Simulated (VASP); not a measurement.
# RbGe (Fm-3m) in VASP: single point with r2SCAN

Aim: the single point of RbGe with r2SCAN.

Program: VASP 6.6.1. These are calculated values, not measurements. Logs are shortened: lines on timing, memory, paths and dates and some standing lists are left out, and cuts for length are marked.

## Step 1: The cell of the first run

It takes space group Fm-3m (No. 225, cubic). Conventional cell: a = 7.186 Å, b = 7.186 Å, c = 7.186 Å, α = 90.00°, β = 90.00°, γ = 90.00°. Rb (site symmetry m-3m) has 6 Ge at 3.59 Å within 4.7 Å. Within 4.7 Å of Ge (site symmetry m-3m) lie 6 Rb at 3.59 Å.

## Step 2: Single point, r2SCAN

POSCAR reads:

```
RbGe
1.0
    0.0000000000      3.5930720000      3.5930720000
    3.5930720000      0.0000000000      3.5930720000
    3.5930720000      3.5930720000      0.0000000000
Rb Ge
1 1
Direct
    0.0000000000      0.0000000000      0.0000000000
    0.5000000000      0.5000000000      0.5000000000
```

INCAR.step1 reads:

```
SYSTEM = RbGe
PREC = Accurate
ENCUT = 550
ISMEAR = 1
SIGMA = 0.05
LREAL = .FALSE.
LASPH = .TRUE.
NELM = 120
NBANDS = 18
GGA = PE
ALGO = Normal
EDIFF = 1E-5
LWAVE = .TRUE.
LCHARG = .FALSE.
GGA_COMPAT = .FALSE.
```

INCAR.step2 reads:

```
SYSTEM = RbGe
PREC = Accurate
ENCUT = 550
EDIFF = 1E-6
ISMEAR = 1
SIGMA = 0.05
LREAL = .FALSE.
LASPH = .TRUE.
NELM = 120
ALGO = Normal
ISIF = 2
LWAVE = .FALSE.
LCHARG = .FALSE.
METAGGA = R2SCAN
LMIXTAU = .TRUE.
NBANDS = 18
ISTART = 1
GGA_COMPAT = .FALSE.
```

KPOINTS reads:

```
Automatic mesh
0
G
  5 5 5
  0 0 0
```

Potentials or basis: VASP PAW PBE potentials, release 64 (Rb_sv, Ge_d).

Command:

```
$ cat potpaw_PBE.64/Rb_sv/POTCAR potpaw_PBE.64/Ge_d/POTCAR > POTCAR
$ cp INCAR.step1 INCAR
$ mpirun -np 1 vasp_std > vasp.out
$ cp INCAR.step2 INCAR
$ mpirun -np 1 vasp_std > vasp.out
```

OUTCAR:

```text
SYSTEM = RbGe
   PREC = Accurate
   ENCUT = 550
   EDIFF = 1E-6
   ISMEAR = 1
   LREAL = .FALSE.
   LASPH = .TRUE.
   NELM = 120
   ISIF = 2
   METAGGA = R2SCAN
   ISTART = 1

 ion  position               nearest neighbor table
   1  0.000  0.000  0.000-   2 3.59   2 3.59   2 3.59   2 3.59   2 3.59   2 3.59
   2  0.500  0.500  0.500-   1 3.59   1 3.59   1 3.59   1 3.59   1 3.59   1 3.59

  LATTYP: Found a face centered cubic cell.
 ALAT       =     7.1861440000

  Lattice vectors:

 A1 = (   0.0000000000,   3.5930720000,   3.5930720000)
 A2 = (   3.5930720000,   0.0000000000,   3.5930720000)
 A3 = (   3.5930720000,   3.5930720000,   0.0000000000)

Analysis of symmetry for initial positions (statically):
=====================================================================
 Subroutine PRICEL returns:
 Original cell was already a primitive cell.

 Routine SETGRP: Setting up the symmetry group for a
 face centered cubic supercell.

 Subroutine GETGRP returns: Found 48 space group operations
 (whereof 48 operations were pure point group operations)
 out of a pool of 48 trial point group operations.

The static configuration has the point symmetry O_h .

Analysis of symmetry for dynamics (positions and initial velocities):
=====================================================================
 Subroutine PRICEL returns:
 Original cell was already a primitive cell.

 Routine SETGRP: Setting up the symmetry group for a
 face centered cubic supercell.

 Subroutine GETGRP returns: Found 48 space group operations
 (whereof 48 operations were pure point group operations)
 out of a pool of 48 trial point group operations.

The dynamic configuration has the point symmetry O_h .

 Subroutine INISYM returns: Found 48 space group operations
 (whereof 48 operations are pure point group operations),
 and found     1 'primitive' translations

----------------------------------------------------------------------------------------

                                     Primitive cell

  volume of cell :      92.7743

  direct lattice vectors                    reciprocal lattice vectors
     0.000000000  3.593072000  3.593072000    -0.139156688  0.139156688  0.139156688
     3.593072000  0.000000000  3.593072000     0.139156688 -0.139156688  0.139156688
     3.593072000  3.593072000  0.000000000     0.139156688  0.139156688 -0.139156688

  length of vectors
     5.081371153  5.081371153  5.081371153     0.241026454  0.241026454  0.241026454

  position of ions in fractional coordinates (direct lattice)
     0.000000000  0.000000000  0.000000000
[... 62 lines left out ...]
   NELM   =    120;   NELMIN=  2; NELMDL=  0     # of ELM steps
   EDIFF  = 0.1E-05   stopping-criterion for ELM
   LREAL  =      F    real-space projection
   EDIFFG = 0.1E-04   stopping-criterion for IOM
   NSW    =      0    number of steps for IOM
   IBRION =     -1    ionic relax: 0-MD 1-quasi-New 2-CG
   NFREE  =      0    steps in history (QN), initial steepest desc. (CG)
   ISIF   =      2    stress and relaxation
   ISYM   =      2    0-nonsym 1-usesym 2-fastsym
   POTIM  = 0.5000    time-step for ionic-motion
   TEBEG  =    0.0;   TEEND  =   0.0 temperature during run
   PSTRESS=    0.0 pullay stress
   NELECT =      23.0000    total number of electrons
   NUPDOWN=      -1.0000    fix difference up-down
   EMIN   =  10.00;   EMAX   =-10.00  energy-range for DOS
   EFERMI =   0.00;   METHOD = LEGACY
   ISMEAR =     1;   SIGMA  =   0.05  broadening in eV -4-tet -1-fermi 0-gaus
   EFERMI_NEDOS =   21; number of points for ismear=-14 and -15
   IALGO  =     38    algorithm
   IMIX   =      4    mixing-type and parameters
     AMIX     =   0.40;   BMIX     =  1.00
     AMIX_MAG =   1.60;   BMIX_MAG =  1.00
  volume/ion in A,a.u.               =      46.39       313.04
  Fermi-wavevector in a.u.,A,eV,Ry     =   1.028430  1.943451 14.390458  1.057669
  Thomas-Fermi vector in A             =   2.162426
   LORBIT       =      0    0 simple, 1 ext, 2 COOP (PROOUT), +10 PAW based schemes
   METAGGA = R2SCAN    functional components
   LHFCALC =     F    Hartree Fock is set to
   AEXX    =    0.0000 exact exchange contribution
   IVDW    =     0    specifies the selected vdW correction
   LEPSILON=     F    determine dielectric tensor
   LRPA    =     F    only Hartree local field effects (RPA)
 non-spin polarized calculation
 Methfessel and Paxton  Order N= 1 SIGMA  =   0.05
  energy-cutoff  :      550.00
  volume of cell :       92.77
 maximum number of plane-waves:      2737
   NGX = 19   NGY = 19   NGZ = 19

 number of electron      23.0000011 magnetization

 Free energy of the ion-electron system (eV)
  ---------------------------------------------------
  ext. energy  EPLUGINS =         0.00000000
  ---------------------------------------------------
  free energy    TOTEN  =       -25.87516572 eV

  energy without entropy =      -25.87444517  energy(sigma->0) =      -25.87492554

 E-fermi :   0.2664     XC(G=0):  -7.6468

 val. band max:        0.1660512242   @ k =  -0.4000   0.2000   0.0000
 cond. band min:       0.2907574225   @ k =  -0.4000   0.4000   0.2000
 fundamental gap:      0.1247061983
 Fermi energy:         0.2664174051

 k-point     1 :       0.0000    0.0000    0.0000
  band No.  band energies     occupation
      1     -27.7098      2.00000
      2     -25.0806      2.00000
      3     -25.0806      2.00000
      4     -25.0759      2.00000
      5     -25.0759      2.00000
      6     -25.0759      2.00000
[... 187 lines left out ...]
      5     -25.0758      2.00000
      6     -25.0756      2.00000
[... 10 lines left out ...]
     17       7.7119      0.00000
     18       8.1133      0.00000

------------------------ aborting loop because EDIFF is reached ----------------------------------------

  FORCE on cell =-STRESS in cart. coord.  units (eV):
  Direction    XX          YY          ZZ          XY          YZ          ZX
  --------------------------------------------------------------------------------------
  -------------------------------------------------------------------------------------
  Total       -0.0810257     -0.0810257     -0.0810257     -0.0000000     -0.0000000      0.0000000
  in kB       -1.3992839     -1.3992839     -1.3992839     -0.0000000     -0.0000000      0.0000000
  external PRESSURE =      -1.3992839 kB  Pullay stress =       0.0000000 kB

 VOLUME and BASIS-vectors are now :
 -----------------------------------------------------------------------------
  energy-cutoff  :      550.00
  volume of cell :       92.77
      direct lattice vectors                 reciprocal lattice vectors
     0.000000000  3.593072000  3.593072000    -0.139156688  0.139156688  0.139156688
     3.593072000  0.000000000  3.593072000     0.139156688 -0.139156688  0.139156688
     3.593072000  3.593072000  0.000000000     0.139156688  0.139156688 -0.139156688

 POSITION                                       TOTAL-FORCE (eV/Angst)
 -----------------------------------------------------------------------------------
      0.00000      0.00000      0.00000         0.000000      0.000000      0.000000
      3.59307      3.59307      3.59307        -0.000000     -0.000000     -0.000000
 -----------------------------------------------------------------------------------
    total drift:                                0.000000     -0.000000      0.000000

  FREE ENERGIE OF THE ION-ELECTRON SYSTEM (eV)
  ---------------------------------------------------
  free  energy   TOTEN  =       -25.8751657232 eV

  energy  without entropy=      -25.8744451728  energy(sigma->0) =      -25.87492554
```

Run time: 65 s. Hardware: 1 thread of Intel Xeon 8481C, shared host; peak memory 0.26 GiB.

What came out:

| Quantity | Value |
| --- | --- |
| Free energy | -25.8752 eV |
| Pressure | -0.1 GPa |
| Band gap on the k mesh | zero (an odd number of electrons rules out a gap without spin polarisation) |

Levels at points of the mesh, in eV from the Fermi level:
```tsv
k point	band 9	band 10	band 11	band 12	band 13	band 14
(0.00, 0.00, 0.00)	-11.53	-8.13	0.89	0.89	0.89	3.13
```

Caveat: the PAW data sets were made with another functional, which shifts forces and pressure a little; an odd number of electrons without spin polarisation forces a metal; a magnetic or distorted state may lie lower.

The gap in the log of VASP goes by the Fermi energy; the results here count the filled bands.